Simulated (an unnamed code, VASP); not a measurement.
**SiO2 in two plane-wave programs**

One calculation is typed for both programs; each brings its own data sets. How far apart do they land? The cell is taken from a series of runs on this material, whose earlier steps may have relaxed, scaled, displaced or heated it; both programs get it as it stands.

Method: plane waves, with VASP 6.6.1 beside it; LDA, in the unnamed code.

### 1. The starting structure

Symmetry: I-42d, No. 122, tetragonal system. The conventional cell has a = 4.558 Å, b = 4.558 Å, c = 7.488 Å, α = 90.00°, β = 90.00°, γ = 90.00°. Si has 4 O at 1.61 Å nearest. Nearest to O lie 2 Si at 1.61 Å. Farther neighbours and most contacts between anions are not listed.

### 2. VASP: single point, LDA, pair 1

With cell and atoms fixed, the geometry can't cause a difference; cores, projectors, grids and the points listed under the comparison can.

Lines of VASP's logs that name or quote its potential files are left out.

INCAR

```
SYSTEM = SiO2
PREC = Accurate
ENCUT = 600
EDIFF = 1E-06
NELM = 120
ISMEAR = -1
SIGMA = 0.02
LREAL = .FALSE.
ALGO = Normal
GGA = PW92
NBANDS = 22
LORBIT = 11
LWAVE = .FALSE.
LCHARG = .FALSE.
ISIF = 2
LASPH = .TRUE.
GGA_COMPAT = .FALSE.
EFERMI = MIDGAP
KPAR = 2
```

POSCAR

```
SiO2
1.0
   -2.2790880000      2.2790880000      3.7440000000
    2.2790880000     -2.2790880000      3.7440000000
    2.2790880000      2.2790880000     -3.7440000000
Si O
2 4
Direct
    0.0000000000      0.0000000000      0.0000000000
    0.7500000000      0.2500000000      0.5000000000
    0.0167075537      0.6250000000      0.8917075537
    0.3750000000      0.2667075537      0.3917075537
    0.7332924463      0.1250000000      0.1082924463
    0.8750000000      0.9832924463      0.6082924463
```

KPOINTS

```
Automatic mesh
0
Gamma
8 8 8
0 0 0
```

PAW data sets: Si and O (LDA family, release 64).

Launch:

```console
> mpirun -np 2 vasp_std
```

Numbers of over 12 decimals in the logs are rounded to 6 here.

The log of the run:

```text
[banner, memory and clock lines left out]
running    2 mpi-ranks, on    1 nodes
 distrk:  each k-point on    1 cores,    2 groups
 distr:  one band on    1 cores,    1 groups

 POSCAR found type information on POSCAR SiO
 POSCAR found :  2 types and       6 ions
|                                                                             |
|               ----> ADVICE to this user running VASP <----                  |
|                                                                             |
|     You enforced a specific xc type in the INCAR file but a different       |
|     [... a line on the potential file left out ...]
|     I HOPE YOU KNOW WHAT YOU ARE DOING!                                     |
|                                                                             |

 LDA part: xc-table for (Slater(with rela. corr.)+PW92), standard interpolation
 POSCAR, INCAR and KPOINTS ok, starting setup
 FFT: planning ... GRIDC
 FFT: planning ... GRID_SOFT
 FFT: planning ... GRID
 WAVECAR not read
 entering main loop
       N       E                     dE             d eps       ncg     rms          rms(c)
DAV:   1     0.189508057863E+03    0.18951E+03   -0.18215E+04  2596   0.148E+03
DAV:   2    -0.464355961771E+02   -0.23594E+03   -0.22691E+03  3460   0.314E+02
DAV:   3    -0.582562816454E+02   -0.11821E+02   -0.11777E+02  3298   0.750E+01
DAV:   4    -0.583831117094E+02   -0.12683E+00   -0.12675E+00  3244   0.871E+00
DAV:   5    -0.583850069299E+02   -0.18952E-02   -0.18948E-02  3268   0.106E+00    0.212E+01
DAV:   6    -0.519958369639E+02    0.63892E+01   -0.24120E+01  3172   0.322E+01    0.107E+01
DAV:   7    -0.518919006056E+02    0.10394E+00   -0.70599E-01  3154   0.512E+00    0.379E+00
DAV:   8    -0.518296424073E+02    0.62258E-01   -0.44324E-02  3244   0.184E+00    0.133E+00
DAV:   9    -0.518210556063E+02    0.85868E-02   -0.12380E-02  3280   0.947E-01    0.208E-01
DAV:  10    -0.518213638908E+02   -0.30828E-03   -0.14389E-03  3094   0.266E-01    0.794E-02
DAV:  11    -0.518213222920E+02    0.41599E-04   -0.41275E-04  3208   0.146E-01    0.241E-02
DAV:  12    -0.518213206311E+02    0.16608E-05   -0.18067E-05  3226   0.319E-02    0.403E-03
DAV:  13    -0.518213209981E+02   -0.36699E-06   -0.69936E-07  2246   0.631E-03
   1 F= -.51821321E+02 E0= -.51821321E+02  d E =0.000000E+00
```

Hardware: 2 MPI ranks of Intel Xeon 6975P-C (Granite Rapids), shared host.

From OUTCAR (step 2):

```text
ion  position               nearest neighbor table
   1  0.000  0.000  0.000-   3 1.61   4 1.61   5 1.61   6 1.61   2 2.95   2 2.95   2 2.95   2 2.95

  LATTYP: Found a body centered tetragonal cell.
 ALAT       =     4.5581760000
 C/A-ratio  =     1.6427623681

 Subroutine GETGRP returns: Found  8 space group operations
 (whereof  4 operations were pure point group operations)

The static configuration has the point symmetry S_4 .
 The point group associated with its full space group is D_2d.

 Found     59 irreducible k-points:

   k-points           NKPTS =     59   k-points in BZ     NKDIM =     59   number of bands    NBANDS=     22

   dimension x,y,z NGX =    40 NGY =   40 NGZ =   40
   dimension x,y,z NGXF=    80 NGYF=   80 NGZF=   80

   ENCUT  =  600.0 eV  44.10 Ry    6.64 a.u.   9.87  9.87  9.87*2*pi/ulx,y,z

   NELECT =      32.0000    total number of electrons

 k-points in reciprocal lattice and weights: Automatic mesh
   0.00000000  0.00000000  0.00000000       0.002
   0.12500000 -0.00000000  0.00000000       0.016
   0.25000000 -0.00000000  0.00000000       0.016
   0.37500000  0.00000000 -0.00000000       0.016
   0.50000000 -0.00000000  0.00000000       0.008
   0.12500000  0.12500000  0.00000000       0.016
   0.25000000  0.12500000 -0.00000000       0.031
   0.37500000  0.12500000  0.00000000       0.031
   0.50000000  0.12500000  0.00000000       0.031
[...]
-0.37500000 -0.37500000  0.37500000       0.004
   0.50000000  0.50000000  0.50000000       0.002

 average (electrostatic) potential at core
       1 -88.4018       2 -88.4018       3 -73.8850       4 -73.8850       5 -73.8850
       6 -73.8850

 E-fermi :   3.2049

 k-point     1 :       0.0000    0.0000    0.0000
  band No.  band energies     occupation
    ...
     12      -1.0796      2.00000
     13      -1.0796      2.00000
     14      -1.0553      2.00000
     15       0.1302      2.00000
     16       0.1302      2.00000
     17       6.2662      0.00000
     18       8.5002      0.00000
     19      11.3231      0.00000
     20      11.3231      0.00000
     21      12.2742      0.00000
    ...

 k-point     2 :       0.1250   -0.0000    0.0000
  band No.  band energies     occupation
    ...
     12      -1.1001      2.00000
     13      -1.0737      2.00000
     14      -0.9854      2.00000
     15       0.1034      2.00000
     16       0.1291      2.00000
     17       6.5522      0.00000
     18       8.6895      0.00000
     19      11.0166      0.00000
     20      11.1365      0.00000
     21      11.9136      0.00000
    ...

 k-point     3 :       0.2500   -0.0000    0.0000
  band No.  band energies     occupation
    ...
     12      -1.1728      2.00000
     13      -1.0698      2.00000
     14      -0.7898      2.00000
     15       0.0315      2.00000
     16       0.1123      2.00000
     17       7.2710      0.00000
     18       9.1989      0.00000
     19      10.4087      0.00000
     20      10.8260      0.00000
     21      11.7397      0.00000
    ...

  Total        1.4379838      1.4379838      0.3141004      0.0000000     -0.0000000      0.0000000
  in kB       29.6173750     29.6173750      6.4693567      0.0000000     -0.0000000      0.0000000
  external PRESSURE =      21.9013689 kB  Pullay stress =       0.0000000 kB

  energy-cutoff  :      600.00
  volume of cell :       77.79
      direct lattice vectors                 reciprocal lattice vectors
    -2.279088000  2.279088000  3.744000000     0.000000000  0.219386000  0.133547009
     2.279088000 -2.279088000  3.744000000     0.219386000  0.000000000  0.133547009
     2.279088000  2.279088000 -3.744000000     0.219386000  0.219386000  0.000000000

 POSITION                                       TOTAL-FORCE (eV/Angst)
 -----------------------------------------------------------------------------------
      0.00000      0.00000      0.00000        -0.000000      0.000000     -0.000000
      0.00000      2.27909      1.87200        -0.000000      0.000000      0.000000
      3.41863      0.64593     -0.93600        -0.000000      0.015918      0.000000
      0.64593      1.13954      0.93600         0.015918      0.000000      0.000000
     -1.13954      1.63316      2.80800        -0.000000     -0.015918     -0.000000
      1.63316      1.13954      4.68000        -0.015918     -0.000000     -0.000000
 -----------------------------------------------------------------------------------
    total drift:                                0.000000      0.000000     -0.000000

  FREE ENERGIE OF THE ION-ELECTRON SYSTEM (eV)
  ---------------------------------------------------
  free  energy   TOTEN  =       -51.8213209981 eV

  energy  without entropy=      -51.8213209981  energy(sigma->0) =      -51.82132100

 total charge
# of ion       s       p       d       tot
------------------------------------------
    1        0.665   1.042   0.000   1.708
    2        0.665   1.042   0.000   1.708
    3        1.542   3.682   0.000   5.223
    4        1.542   3.682   0.000   5.223
    5        1.542   3.682   0.000   5.223
    6        1.542   3.682   0.000   5.223
--------------------------------------------------
tot          7.498  16.811   0.000  24.309

[... 3 further parts left out ...]
```

The run ends at a pressure of 2.19 GPa, with forces up to 0.016 eV/Å.

### 3. The unnamed code: single point, LDA, pair 1

The unnamed code runs on its PAW soft_1 files.

The same cell, functional (in two slightly different forms), mesh and smearing now go to the unnamed code, which takes its cutoff from its data sets.

input.yaml

```yaml
crystal:
  lattice:
    - [-2.279088, 2.279088, 3.744]
    - [2.279088, -2.279088, 3.744]
    - [2.279088, 2.279088, -3.744]
  atoms:
    - { symbol: Si, position: [0.0, 0.0, 0.0] }
    - { symbol: Si, position: [0.75, 0.25, 0.5] }
    - { symbol: O, position: [1.0167075537, 0.625, 0.8917075537] }
    - { symbol: O, position: [0.375, 0.2667075537, 0.3917075537] }
    - { symbol: O, position: [0.7332924463, 0.125, 0.1082924463] }
    - { symbol: O, position: [0.875, -0.0167075537, 0.6082924463] }
kpoints:
  mp_grid: { grid: [8, 8, 8] }
  band_path:
    path:
      - [0.0, 0.0, 0.0]
      - [0.0, 0.0, 0.5]
      - [0.25, 0.25, 0.25]
      - [0.0, 0.5, 0.0]
      - [0.5, 0.5, -0.5]
      - [0.35051897, 0.64948103, -0.35051897]
      - [-0.35051897, 0.35051897, 0.35051897]
      - [-0.20103795, 0.20103795, 0.5]
    npoints: 1
hamiltonian:
  xc: lda
  pseudopotentials: { kind: paw, paw: { folder: soft_1 }, xc_functional: pbe }
scf:
  occupations: { method: fermi_dirac, width: 0.02 }
  n_extra_bands: 6
output:
  eigenvalues: true
  forces: true
  stress: true
  write_density: true
  write_potential: true
  elf: true
  volumetric_format: npy
```

Launch:

```console
> dft run input.yaml --threads 3 --pin off --max-ram 92160MiB --backend cuda --events-out ev --progress --plain --runs-dir out --devices 1 --max-vram 13GiB
```

The log of the run:

```text
scf.n_extra_bands = 6 over 16 filled bands (N_el = 32.0): the run solves 22 bands
GPUs: using 1 of 1 available (devices: 1).
Engine: dft, x86_64-unknown-linux-gnu
Pseudopotentials: kind: paw
Pseudopotential: Si, paw, valence charge 4, recommended cutoff 420 eV (normal), soft_1/Si.paw
Pseudopotential: O, paw, valence charge 6, recommended cutoff 420 eV (normal), soft_1/O.paw
Functional definition: SPW92
  exchange = slater_x
  correlation = pw_c
device memory: the entry about to start is reckoned to put 2.2 GiB on a device that reports 56.9 GiB free (of which the cap on the GPU budget leaves the run 13.0 GiB)
GPU FFT provider: cuFFT
GPU libraries: cuBLAS 13.8.2, cuFFT 12.4.0, cuSOLVER 12.3.4
Crystal: 6 atoms, lattice volume = 77.789 Å³
Basis set: ecut = 420 eV, 1557 PW (Γ)
Bands: 22, of which v1, the nominal top of the filled ones, is band 16 counted from 1 (15 counted from 0)
Symmetry: 8 space group operations
Space group: I-42d (ITA 122), of the structure as read, at distance tolerance 4.3e-5 Å
k-points: 59 of 512 (time reversal used)
Non-local potential: Si, projectors of the file, l = 0: 2, l = 1: 2, l = 2: 1
Non-local potential: O, projectors of the file, l = 0: 2, l = 1: 2, l = 2: 1
PAW form: soft (Blöchl's): semilocal exchange-correlation on the pseudo side does not see the compensation charge
PAW frozen core: Si, regenerated for the run's functional, and the local potential with it (the file was generated under x = pbe(κ = 0.804, μ = 0.219515), c = pbe(β = 0.066725))
PAW frozen core: O, regenerated for the run's functional, and the local potential with it (the file was generated under x = pbe(κ = 0.804, μ = 0.219515), c = pbe(β = 0.066725))
PAW one-centre angular grid: Si, 110 points (default); XC on 64 Gauss nodes
PAW one-centre angular grid: O, 110 points (default); XC on 64 Gauss nodes
Initial density: superposition of atomic densities (chi_scale 0.1, normalization cell, long waves kept (reshape's long-wave potential 0.00 eV rms))
Initial wavefunctions: pseudopotential atomic-orbital guess
GPU buffer pool allocated for 46656 grid points (all kernels)
GPU transforms: local potential and band sums: pruned to the plane-wave sphere, on 36×36×36
Functional: x = slater, c = lda
SCF iter   1: F=—  HF=-3448.415559 eV  |F-HF|=—  |Δ(HF+E_count)|=         —  Δρ=1.23e-1  dr2=1.04e1  ethr=3.10e-3  ⟨swp⟩=7.0  Hψ=7755  notcnv=0
preconditioner: auto → none  [insulator: Δε(μ)=7.531 eV  Ē_g=17.978 eV  σ=0.020 eV  W_gap=1.00  n_scr=14 (ndim 8)  ℏωp=23.8 eV  f_vac=0.053  D(μ)=0.00/eV (n_scr^D=0)  ε∞_Penn≈2.8]
SCF iter   2: F=—  HF=-3445.700750 eV  |F-HF|=—  |Δ(HF+E_count)|=    2.71e0  Δρ=6.46e-2  dr2=1.41e0  ethr=3.10e-3  ⟨swp⟩=3.9  Hψ=3862  notcnv=0  defer=118
SCF iter   3: F=—  HF=-3445.300733 eV  |F-HF|=—  |Δ(HF+E_count)|=   4.00e-1  Δρ=1.94e-2  dr2=1.32e-1  ethr=3.10e-3  ⟨swp⟩=2.1  Hψ=2662  notcnv=0  defer=118
SCF iter   4: F=—  HF=-3445.287512 eV  |F-HF|=—  |Δ(HF+E_count)|=   1.32e-2  Δρ=1.64e-3  dr2=9.50e-4  ethr=4.12e-4  ⟨swp⟩=2.2  Hψ=2063  notcnv=0  defer=118
SCF iter   5: F=—  HF=-3445.287825 eV  |F-HF|=—  |Δ(HF+E_count)|=   3.13e-4  Δρ=2.89e-4  dr2=1.73e-5  ethr=2.97e-6  ⟨swp⟩=2.4  Hψ=2152  notcnv=0  defer=118
SCF iter   6: F=—  HF=-3445.287934 eV  |F-HF|=—  |Δ(HF+E_count)|=   1.10e-4  Δρ=5.18e-5  dr2=1.23e-6  ethr=5.40e-8  ⟨swp⟩=2.5  Hψ=2285  notcnv=0  defer=118
SCF iter   7: F=-3445.287934 eV  HF=-3445.287934 eV  |F-HF|=9.89e-10  |Δ(HF+E_count)|=   1.96e-7  Δρ=5.62e-6  dr2=8.95e-9  ethr=3.13e-10  ⟨swp⟩=18.3  Hψ=12042  notcnv=0
SCF 1 converged in 7 iterations: F = -3445.287934 eV  dr2 = 8.95e-9
  greatest PAW one-centre occupation: 0.858 electrons in one spin orbital (limit 2), on the O atom at site 3 (counted from 0), in its partial waves of l = 0
device memory: the entry about to start is reckoned to put 1.2 GiB on a device that reports 56.6 GiB free (of which the cap on the GPU budget leaves the run 13.0 GiB)
NSCF: frozen V_eff on 8 k-points
SCF converged after 7 iterations
Free energy (F): -3445.287934 eV
Harris-Foulkes:  -3445.287934 eV  (|F-HF|=9.89e-10)
Internal energy: -3445.287934 eV  (E = F + TS)
E sigma→0 (E₀):  -3445.287934 eV
Fermi energy:    4.525359 eV
--- Per-component energies (eV) ---
  E_band       = -159.588085
  E_kinetic    = 775.014561
  E_local      = -2054.457165  (includes V_loc(G=0)·N_el)
  E_nonlocal   = 265.013777
  E_hartree    = 752.298965
  E_xc         = -396.057463
  E_vxc        = -461.478622  (∫ρ·V_xc dr)
  E_paw        = -1582.255128  (= ΣΔE_a)
  E_vpaw       = -188.280470  (= ΣTr[D̂ρ^β])
  E_aug_tail   = 0.003398  (compensation charges beyond the density's cutoff)
  E_ewald      = -1205.405226
  E_core_change = 0.556347  (= ΣΔE_core)
  E_smearing   = -0.000000  (= −TS)
  E_closure    = -0.000000  (closes the sum)
  Σ components = -3445.287934   (vs F -3445.287934, Δ=0.00e0)
--- Forces (eV/Å), atoms counted from 1 ---
  atom   1  Si     0.00000000    -0.00000000    -0.00000000
  atom   2  Si    -0.00000000    -0.00000000     0.00000000
  atom   3  O      0.00000000     0.00846664     0.00000000
  atom   4  O      0.00846664    -0.00000000    -0.00000000
  atom   5  O      0.00000000    -0.00846664    -0.00000000
  atom   6  O     -0.00846664    -0.00000000     0.00000000
  max |Σ_I F_I| component: 9.37e-17 eV/Å
--- Stress (GPa, compression-positive) ---
        2.930113      -0.000000       0.000000
       -0.000000       2.930113      -0.000000
        0.000000      -0.000000       0.462623
  P = ⅓ Tr σ = 2.1076 GPa (21.076 kbar)
--- Band table (eV; the first three rows and the last of 59) ---
  k-point 0: bands = [... 12 lower, 0.2235, 0.2509, 1.4147, 1.4147, 7.5473, 9.8200, 12.6307, 12.6307, ... 2 higher]
  k-point 1: bands = [... 12 lower, 0.2421, 0.3484, 1.3896, 1.4045, 7.9553, 10.1070, 12.5542, 12.5949, ... 2 higher]
  k-point 2: bands = [... 12 lower, 0.3336, 0.6145, 1.3480, 1.3720, 8.9624, 10.8166, 12.0304, 12.6196, ... 2 higher]
  k-point 58: bands = [... 12 lower, -0.1140, -0.1140, 1.4369, 1.4369, 10.5050, 10.5050, 10.6852, 10.6852, ... 2 higher]
```

Elapsed: 7.7 s, on 1 × NVIDIA H100 80GB HBM3 (shared by up to 6 runs) with 3 threads of AMD EPYC 7R13 (Zen 3), shared host; peak memory 0.85 GiB.

The column dr2 measures how far the density is from self-consistency, as an energy; F and HF (Harris–Foulkes) agree once it is small.

### 4. Comparison

Known differences besides the potentials themselves: the cutoff is 420 eV in the unnamed code and 600 eV in VASP; VASP's log shows a relativistic correction to its local exchange, the unnamed code's none. Total energies have different zeros and are not compared.

The two programs side by side:

```
              quantity  unnamed  VASP  difference
        pressure (GPa)    2.11   2.19       -0.08
gap on the k mesh (eV)   6.110  6.123      -0.012
```

The largest component of a force difference here is 7 meV/Å. A gap on the mesh is an upper bound, since the band edges may lie between its points.

### 5. VASP: single point, LDA, pair 2

A single point takes one fixed geometry, so differences don't come from the geometry; what else differs is listed under the comparison. The cell compared in this pair holds 79.44 Å³, against 77.79 Å³ for the pair before.

INCAR is that of step 2.

POSCAR

```
SiO2
1.0
   -2.3265690000      2.3265690000      3.6691200000
    2.3265690000     -2.3265690000      3.6691200000
    2.3265690000      2.3265690000     -3.6691200000
Si O
2 4
Direct
    0.0000000000      1.0000000000      0.0000000000
    0.7500000000      0.2500000000      0.5000000000
    0.0098795116      0.6250000000      0.8848795116
    0.3750000000      0.2598795116      0.3848795116
    0.7401204884      0.1250000000      0.1151204884
    0.8750000000      0.9901204884      0.6151204884
```

KPOINTS is that of step 2.

Launch:

```console
> mpirun -np 2 vasp_std
```

The log of the run:

```text
[banner, memory and clock lines left out]
running    2 mpi-ranks, on    1 nodes
[...]
[... a notice as in an earlier step ...]

 LDA part: xc-table for (Slater(with rela. corr.)+PW92), standard interpolation
 POSCAR, INCAR and KPOINTS ok, starting setup
[...]
entering main loop
       N       E                     dE             d eps       ncg     rms          rms(c)
DAV:   1     0.192699055726E+03    0.19270E+03   -0.18015E+04  2596   0.147E+03
DAV:   2    -0.460403780265E+02   -0.23874E+03   -0.23042E+03  3576   0.313E+02
DAV:   3    -0.583403997393E+02   -0.12300E+02   -0.12260E+02  3304   0.757E+01
DAV:   4    -0.584701521510E+02   -0.12975E+00   -0.12967E+00  3226   0.881E+00
[...]
DAV:  11    -0.518676340118E+02    0.42397E-04   -0.44212E-04  3220   0.151E-01    0.230E-02
DAV:  12    -0.518676322863E+02    0.17255E-05   -0.19735E-05  3208   0.332E-02    0.309E-03
DAV:  13    -0.518676327556E+02   -0.46932E-06   -0.81367E-07  2282   0.666E-03
   1 F= -.51867633E+02 E0= -.51867633E+02  d E =0.000000E+00
```

Hardware: 2 MPI ranks of Intel Xeon 6975P-C (Granite Rapids), shared host.

Parts of OUTCAR (step 5):

```text
  Total        1.2023135      1.2023135      0.8079625      0.0000000      0.0000000      0.0000000
  in kB       24.2479213     24.2479213     16.2947616      0.0000000      0.0000000      0.0000000
  external PRESSURE =      21.5968681 kB  Pullay stress =       0.0000000 kB

 POSITION                                       TOTAL-FORCE (eV/Angst)
 -----------------------------------------------------------------------------------
      0.00000      0.00000      0.00000         0.000000      0.000000      0.000000
      0.00000      2.32657      1.83456         0.000000      0.000000      0.000000
      3.48985      0.62761     -0.91728         0.000000      0.005872      0.000000
      0.62761      1.16328      0.91728         0.005872      0.000000      0.000000
     -1.16328      1.69896      2.75184         0.000000     -0.005872      0.000000
      1.69896      1.16328      4.58640        -0.005872      0.000000      0.000000
 -----------------------------------------------------------------------------------
    total drift:                                0.000000      0.000000     -0.000000

  FREE ENERGIE OF THE ION-ELECTRON SYSTEM (eV)
  ---------------------------------------------------
  free  energy   TOTEN  =       -51.8676327556 eV

  energy  without entropy=      -51.8676327556  energy(sigma->0) =      -51.86763276

[... 1 part as in an earlier step ...]

[... 2 further parts left out ...]
[key lines of the parts left out:]
E-fermi :   3.0291
```

The run ends at a pressure of 2.16 GPa, with forces up to 0.0059 eV/Å.

(Continued in part 2 of 2.)

[Lines on the potential files, build, host, timing and source positions are cut from VASP's logs without a mark.]

[Logs are printed without paths, hosts, clocks, repeated set-up lines and the standing remarks that a program may print on its own settings, such as how far it seeks lower states.]

[Hosts, paths, dates, database ids (printed as entryN), source tags and the programs' standing remarks are cut or masked in the printed files.]

[VASP runs that did not converge can be left out without a line of their own.]
